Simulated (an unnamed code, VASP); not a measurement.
**Cross-check of BN between VASP and the unnamed code**

One calculation is typed for both programs; each brings its own data sets. How far apart do they land? The structure shown is the end of the unnamed-code relaxation below. Other levels of theory on this material are compared in a session of their own.

Main program and level: unnamed code; plane waves, with VASP 6.6.1 beside it; LDA.

## 1. The starting structure

It takes space group R3m (No. 160, trigonal). Conventional cell: a = 2.607 Å, b = 2.607 Å, c = 6.171 Å, α = 90.00°, β = 90.00°, γ = 120.00°. Nearest to B lie 4 N at 1.55 to 1.59 Å. N has 4 B at 1.55 to 1.59 Å nearest. Farther neighbours and most contacts between anions are not listed.

## 2. The unnamed code: relaxation, LDA

The unnamed code runs on its PAW soft_1 files.

This run makes the geometry at which the two programs are then compared.

input.yaml

```yaml
crystal:
  lattice:
    - [-0.0396502907, 1.8039727841, 1.8039727841]
    - [1.8039727841, -0.0396502907, 1.8039727841]
    - [1.8039727841, 1.8039727841, -0.0396502907]
  atoms:
    - { symbol: B, position: [-0.0001598918, -0.0001598918, -0.0001598918] }
    - { symbol: "N", position: [0.2501598918, 0.2501598918, 0.2501598918] }
  conventional_axes: [[-1, 1, 0], [0, -1, 1], [1, 1, 1]]
kpoints:
  mp_grid: { grid: [12, 12, 12] }
hamiltonian:
  xc: lda
  pseudopotentials: { kind: paw, paw: { folder: soft_1 }, xc_functional: pbe }
scf:
  occupations: { method: fixed }
output:
  forces: true
  stress: true
  eigenvalues: true
relax:
  adjacent_minimum: "off"
  f_tol: 0.001
  max_steps: 60
  cell: { stress_tol: 0.01, fix: [a, b, gamma] }
```

The run is started by

```console
dft run input.yaml --threads 4 --pin off --max-ram 10240MiB --backend cpu --events-out ev --progress --plain --runs-dir out
```

Numbers of over 12 decimals in the logs are rounded to 6 here.

The log of the run:

```text
Engine: dft, x86_64-unknown-linux-gnu
Pseudopotentials: kind: paw
Pseudopotential: B, paw, valence charge 3, recommended cutoff 420 eV (normal), soft_1/B.paw
Pseudopotential: N, paw, valence charge 5, recommended cutoff 420 eV (normal), soft_1/N.paw
Functional definition: SPW92
  exchange = slater_x
  correlation = pw_c
Crystal: 2 atoms, lattice volume = 12.128 Å³
Basis set: ecut = 420 eV, 253 PW (Γ)
Bands: 8, of which v1, the nominal top of the filled ones, is band 4 counted from 1 (3 counted from 0)
Symmetry: 6 space group operations
Space group: R3m (ITA 160), of the structure as read, at distance tolerance 2.3e-5 Å
k-points: 189 of 1728 (time reversal used)
Non-local potential: B, projectors of the file, l = 0: 2, l = 1: 2, l = 2: 1
Non-local potential: N, projectors of the file, l = 0: 2, l = 1: 2, l = 2: 1
PAW form: soft (Blöchl's): semilocal exchange-correlation on the pseudo side does not see the compensation charge
PAW frozen core: B, regenerated for the run's functional, and the local potential with it (the file was generated under x = pbe(κ = 0.804, μ = 0.219515), c = pbe(β = 0.066725))
PAW frozen core: N, regenerated for the run's functional, and the local potential with it (the file was generated under x = pbe(κ = 0.804, μ = 0.219515), c = pbe(β = 0.066725))
PAW one-centre angular grid: B, 110 points (default); XC on 64 Gauss nodes
PAW one-centre angular grid: N, 110 points (default); XC on 64 Gauss nodes
Initial density: superposition of atomic densities (chi_scale 0.1, normalization cell, long waves kept (reshape's long-wave potential 0.00 eV rms))
Initial wavefunctions: pseudopotential atomic-orbital guess
Functional: x = slater, c = lda
SCF iter   1: F=—  HF=-527.097381 eV  |F-HF|=—  |Δ(HF+E_count)|=         —  Δρ=1.38e-1  dr2=1.88e0  ethr=3.10e-3  ⟨swp⟩=3.9  Hψ=8533  notcnv=0  defer=332
preconditioner: auto → none  [insulator: Δε(μ)=5.680 eV  Ē_g=19.831 eV  n_scr=0 (ndim 8)  ℏωp=30.2 eV  f_vac=0.000  ε∞_Penn≈3.3]
SCF iter   2: F=—  HF=-526.487177 eV  |F-HF|=—  |Δ(HF+E_count)|=   6.10e-1  Δρ=6.31e-2  dr2=2.71e-1  ethr=3.10e-3  ⟨swp⟩=2.1  Hψ=4421  notcnv=0  defer=57
SCF iter   3: F=—  HF=-526.414935 eV  |F-HF|=—  |Δ(HF+E_count)|=   7.22e-2  Δρ=2.16e-2  dr2=3.49e-2  ethr=3.10e-3  ⟨swp⟩=3.0  Hψ=2650  notcnv=0  defer=336
SCF iter   4: F=—  HF=-526.405045 eV  |F-HF|=—  |Δ(HF+E_count)|=   9.89e-3  Δρ=2.81e-3  dr2=3.35e-4  ethr=4.36e-4  ⟨swp⟩=3.0  Hψ=2653  notcnv=0  defer=368
SCF iter   5: F=—  HF=-526.405019 eV  |F-HF|=—  |Δ(HF+E_count)|=   2.62e-5  Δρ=1.77e-4  dr2=1.72e-6  ethr=4.19e-6  ⟨swp⟩=3.0  Hψ=2422  notcnv=0  defer=373
SCF iter   6: F=—  HF=-526.405019 eV  |F-HF|=—  |Δ(HF+E_count)|=   4.48e-8  Δρ=1.64e-5  dr2=7.17e-9  ethr=1.25e-9  ⟨swp⟩=5.6  Hψ=7767  notcnv=0
SCF iter   7: F=-526.405019 eV  HF=-526.405019 eV  |F-HF|=2.71e-11  |Δ(HF+E_count)|=  1.61e-10  Δρ=7.50e-7  dr2=4.91e-11  ethr=8.96e-11  ⟨swp⟩=2.0  Hψ=4538  notcnv=0
SCF 1 converged in 7 iterations: F = -526.405019 eV  dr2 = 4.91e-11
  greatest PAW one-centre occupation: 0.779 electrons in one spin orbital (limit 2), on the N atom at site 1 (counted from 0), in its partial waves of l = 0
relax step   1: F+E_penalty+E_count = -526.40501914 eV  Δ(F+E_penalty+E_count) = +0.000e0 eV  max|allowed force component| = 1.342e-3 eV/Å  Δτ_max = 0.0000 Å  P = -19.803 GPa  Ω = 12.128 Å³  fix = [a, b, gamma]  reactions: a -28.955, b -28.955 GPa  (7 SCF iters, dr2 threshold 1.00e-7 eV, accepted)
[...]
relax step   2: F+E_penalty+E_count = -526.40518098 eV  Δ(F+E_penalty+E_count) = -1.618e-4 eV  max|allowed force component| = 9.286e-3 eV/Å  Δτ_max = 0.0005 Å  P = -19.336 GPa  Ω = 12.112 Å³  energy of the carried Pulay correction = +8.053e-5 eV  fix = [a, b, gamma]  reactions: a -28.885, b -28.885 GPa  (4 SCF iters, dr2 threshold 2.00e-7 eV, accepted)
[...]
relax step   3: F+E_penalty+E_count = -526.40519266 eV  Δ(F+E_penalty+E_count) = -1.169e-5 eV  max|allowed force component| = 6.226e-3 eV/Å  Δτ_max = 0.0001 Å  P = -19.287 GPa  Ω = 12.111 Å³  energy of the carried Pulay correction = +8.802e-5 eV  fix = [a, b, gamma]  reactions: a -28.877, b -28.877 GPa  (2 SCF iters, dr2 threshold 1.44e-7 eV, accepted)
[...]
relax step   4: F+E_penalty+E_count = -526.40520025 eV  Δ(F+E_penalty+E_count) = -7.582e-6 eV  max|allowed force component| = 3.267e-4 eV/Å  Δτ_max = 0.0002 Å  P = -19.246 GPa  Ω = 12.110 Å³  energy of the carried Pulay correction = +9.317e-5 eV  fix = [a, b, gamma]  reactions: a -28.873, b -28.873 GPa  (3 SCF iters, dr2 threshold 2.92e-8 eV, accepted)
[...]
relax step   5: F+E_penalty+E_count = -526.40510377 eV  Δ(F+E_penalty+E_count) = +9.647e-5 eV  max|allowed force component| = 2.942e-4 eV/Å  Δτ_max = 0.0000 Å  P = -19.258 GPa  Ω = 12.110 Å³  fix = [a, b, gamma]  reactions: a -28.878, b -28.878 GPa  stress off target by 2.01e-2 GPa on what of the cell is left free  SCF on the basis re-selected at this cell (its energy is not comparable with the rows above)  (5 SCF iters)
[...]
relax step   6: F+E_penalty+E_count = -526.40510511 eV  Δ(F+E_penalty+E_count) = -1.336e-6 eV  max|allowed force component| = 3.865e-6 eV/Å  Δτ_max = 0.0000 Å  P = -19.251 GPa  Ω = 12.109 Å³  energy of the carried Pulay correction = +1.313e-6 eV  fix = [a, b, gamma]  reactions: a -28.877, b -28.877 GPa  (2 SCF iters, dr2 threshold 1.01e-9 eV, accepted)
[...]
relax step   7: F+E_penalty+E_count = -526.40510511 eV  Δ(F+E_penalty+E_count) = -1.019e-10 eV  max|allowed force component| = 3.438e-6 eV/Å  Δτ_max = 0.0000 Å  P = -19.251 GPa  Ω = 12.109 Å³  fix = [a, b, gamma]  reactions: a -28.876, b -28.876 GPa  stress off target by 1.69e-4 GPa on what of the cell is left free  SCF on the basis re-selected at this cell (its energy is not comparable with the rows above)  (4 SCF iters)
basis re-selected at this cell: Δ(F+E_penalty+E_count) = -1.019e-10 eV, ΔP = +0.000 GPa vs the last step (what re-selecting the basis moved, of the pressure what is left beyond the Pulay correction that the steps carried, after the strain that the cell walked since its last selection, with what the two solves' SCF thresholds leave and, on support functions, any second-order correction that the steps lacked; it is no  [...]
SCF converged after 4 iterations
Free energy (F): -526.405105 eV
Harris-Foulkes:  -526.405105 eV  (|F-HF|=2.27e-13)
Internal energy: -526.405105 eV  (E = F + TS)
E sigma→0 (E₀):  -526.405105 eV
Fermi energy:    10.599676 eV
--- Per-component energies (eV) ---
  E_band       = 22.551425
  E_kinetic    = 181.769590
  E_local      = -162.758650  (includes V_loc(G=0)·N_el)
  E_nonlocal   = 43.900972
  E_hartree    = 49.232916
  E_xc         = -91.981638
  E_vxc        = -114.159196  (∫ρ·V_xc dr)
  E_paw        = -191.368999  (= ΣΔE_a)
  E_vpaw       = -24.668069  (= ΣTr[D̂ρ^β])
  E_aug_tail   = 0.000948  (compensation charges beyond the density's cutoff)
  E_ewald      = -355.326121
  E_core_change = 0.125878  (= ΣΔE_core)
  E_smearing   = -0.000000  (= −TS)
  E_closure    = -0.000000  (closes the sum)
  Σ components = -526.405105   (vs F -526.405105, Δ=0.00e0)
--- Forces (eV/Å), atoms counted from 1 ---
  atom   1  B      0.00000343     0.00000343     0.00000343
  atom   2  N     -0.00000344    -0.00000344    -0.00000344
  max |Σ_I F_I| component: 9.62e-9 eV/Å
--- Stress (GPa, compression-positive) ---
      -19.251050       9.625440       9.625440
        9.625440     -19.251050       9.625440
        9.625440       9.625440     -19.251050
  P = ⅓ Tr σ = -19.2510 GPa (-192.510 kbar)
--- Band table (eV; the first three rows and the last of 189) ---
  k-point 0: bands = ["-9.2823", "10.4703", "10.4703", "10.5997", "18.8020", "18.8020", "19.2255", "21.0033"]
  k-point 1: bands = ["-9.1187", "9.5626", "10.3075", "10.4155", "19.0467", "19.0619", "19.6748", "21.3560"]
  k-point 2: bands = ["-8.6340", "7.4828", "9.9115", "9.9898", "19.4699", "19.6751", "20.4689", "22.3947"]
  k-point 188: bands = ["-4.8285", "0.1365", "8.3566", "8.3566", "19.7932", "20.7014", "20.7014", "25.3228"]
--- Relaxed structure (5 steps of the walk, 5 accepted, 2 SCFs on fresh bases) ---
  F+E_penalty+E_count = -526.40510511 eV   max|allowed force component| = 3.438e-6 eV/Å   (the final SCF, on the basis selected at the relaxed cell)
  cell:  # Å, volume = 12.1094 Å³
    - [-0.041516, 1.802107, 1.802107]
    - [1.802107, -0.041516, 1.802107]
    - [1.802107, 1.802107, -0.041516]
  atoms:
    - { symbol: B, position: [-0.000192405, -0.000192405, -0.000192405] }
    - { symbol: N, position: [0.250192, 0.250192, 0.250192] }
```

Elapsed: 11 s, on 4 threads of AMD EPYC (Zen 3), shared host; peak memory 0.33 GiB.

## 3. VASP: single point, LDA

The same cell, functional (in two slightly different forms) and mesh now go to VASP, with its own data sets.

Lines of VASP's logs that name or quote its potential files are left out.

INCAR

```
SYSTEM = BN
PREC = Accurate
ENCUT = 600
EDIFF = 1E-06
NELM = 120
ISMEAR = 0
SIGMA = 0.01
LREAL = .FALSE.
ALGO = Normal
GGA = PW92
NBANDS = 10
LORBIT = 11
LWAVE = .FALSE.
LCHARG = .FALSE.
ISIF = 2
LASPH = .TRUE.
GGA_COMPAT = .FALSE.
EFERMI = MIDGAP
KPAR = 2
```

POSCAR

```
BN
1.0
   -0.0415161962      1.8021068786      1.8021068786
    1.8021068786     -0.0415161962      1.8021068786
    1.8021068786      1.8021068786     -0.0415161962
B N
1 1
Direct
    0.9998075949      0.9998075949      0.9998075949
    0.2501924051      0.2501924051      0.2501924051
```

KPOINTS

```
Automatic mesh
0
Gamma
12 12 12
0 0 0
```

PAW data sets: B and N (LDA family, release 64).

The run is started by

```console
mpirun -np 2 vasp_std
```

The log of the run:

```text
[banner, memory and clock lines left out]
running    2 mpi-ranks, on    1 nodes
 distrk:  each k-point on    1 cores,    2 groups
 distr:  one band on    1 cores,    1 groups

 POSCAR found type information on POSCAR B N
 POSCAR found :  2 types and       2 ions
|                                                                             |
|               ----> ADVICE to this user running VASP <----                  |
|                                                                             |
|     You enforced a specific xc type in the INCAR file but a different       |
|     [... a line on the potential file left out ...]
|     I HOPE YOU KNOW WHAT YOU ARE DOING!                                     |
|                                                                             |

 LDA part: xc-table for (Slater(with rela. corr.)+PW92), standard interpolation
 POSCAR, INCAR and KPOINTS ok, starting setup
 FFT: planning ... GRIDC
 FFT: planning ... GRID_SOFT
 FFT: planning ... GRID
 WAVECAR not read
 entering main loop
       N       E                     dE             d eps       ncg     rms          rms(c)
DAV:   1     0.103350757089E+02    0.10335E+02   -0.54357E+03  3844   0.885E+02
DAV:   2    -0.199887469043E+02   -0.30324E+02   -0.29448E+02  4538   0.165E+02
DAV:   3    -0.204712539121E+02   -0.48251E+00   -0.48172E+00  4424   0.187E+01
DAV:   4    -0.204718465713E+02   -0.59266E-03   -0.59265E-03  4164   0.800E-01
DAV:   5    -0.204718472108E+02   -0.63948E-06   -0.63946E-06  4292   0.253E-02    0.639E+00
DAV:   6    -0.195060454132E+02    0.96580E+00   -0.34400E+00  3856   0.112E+01    0.300E+00
DAV:   7    -0.194058500228E+02    0.10020E+00   -0.78784E-02  4196   0.250E+00    0.173E+00
DAV:   8    -0.193746959170E+02    0.31154E-01   -0.47688E-02  4284   0.156E+00    0.167E-01
DAV:   9    -0.193745371413E+02    0.15878E-03   -0.99391E-04  4162   0.287E-01    0.794E-02
DAV:  10    -0.193745205229E+02    0.16618E-04   -0.55161E-05  4276   0.731E-02    0.139E-02
DAV:  11    -0.193745209681E+02   -0.44513E-06   -0.18235E-06  3008   0.104E-02
   1 F= -.19374521E+02 E0= -.19374521E+02  d E =0.000000E+00
```

Hardware: 2 MPI ranks of AMD EPYC 9R45 (Zen 5), shared host.

From OUTCAR (step 3):

```text
ion  position               nearest neighbor table
   1  1.000  1.000  1.000-   2 1.55   2 1.59   2 1.59   2 1.59
   2  0.250  0.250  0.250-   1 1.55   1 1.59   1 1.59   1 1.59

  LATTYP: Found a trigonal (rhomboedric) cell.
 ALAT       =     2.5489021163
 COS(alpha) =     0.4768358761

 Subroutine GETGRP returns: Found  6 space group operations
 (whereof  6 operations were pure point group operations)

The static configuration has the point symmetry C_3v.

 Found    189 irreducible k-points:

   k-points           NKPTS =    189   k-points in BZ     NKDIM =    189   number of bands    NBANDS=     10

   dimension x,y,z NGX =    20 NGY =   20 NGZ =   20
   dimension x,y,z NGXF=    40 NGYF=   40 NGZF=   40

   ENCUT  =  600.0 eV  44.10 Ry    6.64 a.u.   5.09  5.09  5.09*2*pi/ulx,y,z

   NELECT =       8.0000    total number of electrons

 k-points in reciprocal lattice and weights: Automatic mesh
   0.00000000  0.00000000  0.00000000       0.001
   0.08333333  0.00000000  0.00000000       0.003
   0.16666667  0.00000000 -0.00000000       0.003
   0.25000000  0.00000000  0.00000000       0.003
   0.33333333  0.00000000  0.00000000       0.003
   0.41666667 -0.00000000 -0.00000000       0.003
   0.50000000  0.00000000  0.00000000       0.002
   0.08333333  0.08333333 -0.00000000       0.003
   0.16666667  0.08333333 -0.00000000       0.007
[...]
-0.41666667  0.50000000  0.41666667       0.003
   0.50000000  0.50000000  0.50000000       0.001

 average (electrostatic) potential at core
       1 -29.9261       2 -60.4012

 E-fermi :   9.2590

 k-point     1 :       0.0000    0.0000    0.0000
  band No.  band energies     occupation
      1     -12.7158      2.00000
      2       7.0276      2.00000
      3       7.0276      2.00000
      4       7.1555      2.00000
      5      15.3554      0.00000
      6      15.3554      0.00000
      7      15.7883      0.00000
      8      17.5836      0.00000
      9      31.1041      0.00000
    ...

 k-point     2 :       0.0833    0.0000    0.0000
  band No.  band energies     occupation
      1     -12.5525      2.00000
      2       6.1194      2.00000
      3       6.8647      2.00000
      4       6.9713      2.00000
      5      15.6051      0.00000
      6      15.6156      0.00000
      7      16.2323      0.00000
      8      17.9361      0.00000
      9      30.8979      0.00000
    ...

 k-point     3 :       0.1667    0.0000   -0.0000
  band No.  band energies     occupation
      1     -12.0686      2.00000
      2       4.0387      2.00000
      3       6.4683      2.00000
      4       6.5460      2.00000
      5      16.0339      0.00000
      6      16.2296      0.00000
      7      17.0244      0.00000
      8      18.9700      0.00000
      9      30.3443      0.00000
    ...

  Total       -1.4377721     -1.4377721     -1.4377721      0.7324063      0.7324063      0.7324063
  in kB     -190.2292935   -190.2292935   -190.2292935     96.9034911     96.9034911     96.9034911
  external PRESSURE =    -190.2292935 kB  Pullay stress =       0.0000000 kB

  energy-cutoff  :      600.00
  volume of cell :       12.11
      direct lattice vectors                 reciprocal lattice vectors
    -0.041516196  1.802106879  1.802106879    -0.268044751  0.274365470  0.274365470
     1.802106879 -0.041516196  1.802106879     0.274365470 -0.268044751  0.274365470
     1.802106879  1.802106879 -0.041516196     0.274365470  0.274365470 -0.268044751

 POSITION                                       TOTAL-FORCE (eV/Angst)
 -----------------------------------------------------------------------------------
      3.56201      3.56201      3.56201        -0.004840     -0.004840     -0.004840
      0.89136      0.89136      0.89136         0.004840      0.004840      0.004840
 -----------------------------------------------------------------------------------
    total drift:                                0.000215      0.000215      0.000215

  FREE ENERGIE OF THE ION-ELECTRON SYSTEM (eV)
  ---------------------------------------------------
  free  energy   TOTEN  =       -19.3745209681 eV

  energy  without entropy=      -19.3745209681  energy(sigma->0) =      -19.37452097

 total charge
# of ion       s       p       d       tot
------------------------------------------
    1        0.664   1.340   0.000   2.004
    2        1.195   2.711   0.000   3.905
--------------------------------------------------
tot          1.859   4.050   0.000   5.909

[... 3 further parts left out ...]
```

The run ends at a pressure of -19.02 GPa, with forces up to 0.0084 eV/Å.

## 4. Comparison

Known differences besides the potentials themselves: fixed occupations in the unnamed code, narrow Gaussian smearing in VASP; the cutoff is 420 eV in the unnamed code and 600 eV in VASP; VASP's log shows a relativistic correction to its local exchange, the unnamed code's none; the unnamed code's pressure holds a Pulay correction, VASP's none. Total energies have different zeros and are not compared.

Both answers:

```
              quantity  unnamed   VASP  difference
        pressure (GPa)  -19.25  -19.02       -0.23
gap on the k mesh (eV)   4.210   4.207      +0.003
```

The largest component of a force difference here is 5 meV/Å. A gap on the mesh is an upper bound, since the band edges may lie between its points.

## 5. What came out

| Item | Value |
| --- | --- |
| difference in gap on the k mesh (single point, LDA) | 0.0026 eV |

The difference in gap on the k mesh is 0.0026 eV (single point, LDA), within the 0.08 eV picked in this series as the mark of a large difference. 6 further pairs of this series are not shown here. How closely two codes agree says nothing of how well the functional describes the real material.

[Lines on the potential files, build, host, timing and source positions are cut from VASP's logs without a mark.]

[Logs are printed without paths, hosts, clocks, repeated set-up lines and the standing remarks that a program may print on its own settings, such as how far it seeks lower states.]

[Hosts, paths, dates, database ids (printed as entryN), source tags and the programs' standing remarks are cut or masked in the printed files.]

[VASP runs that did not converge can be left out without a line of their own.]
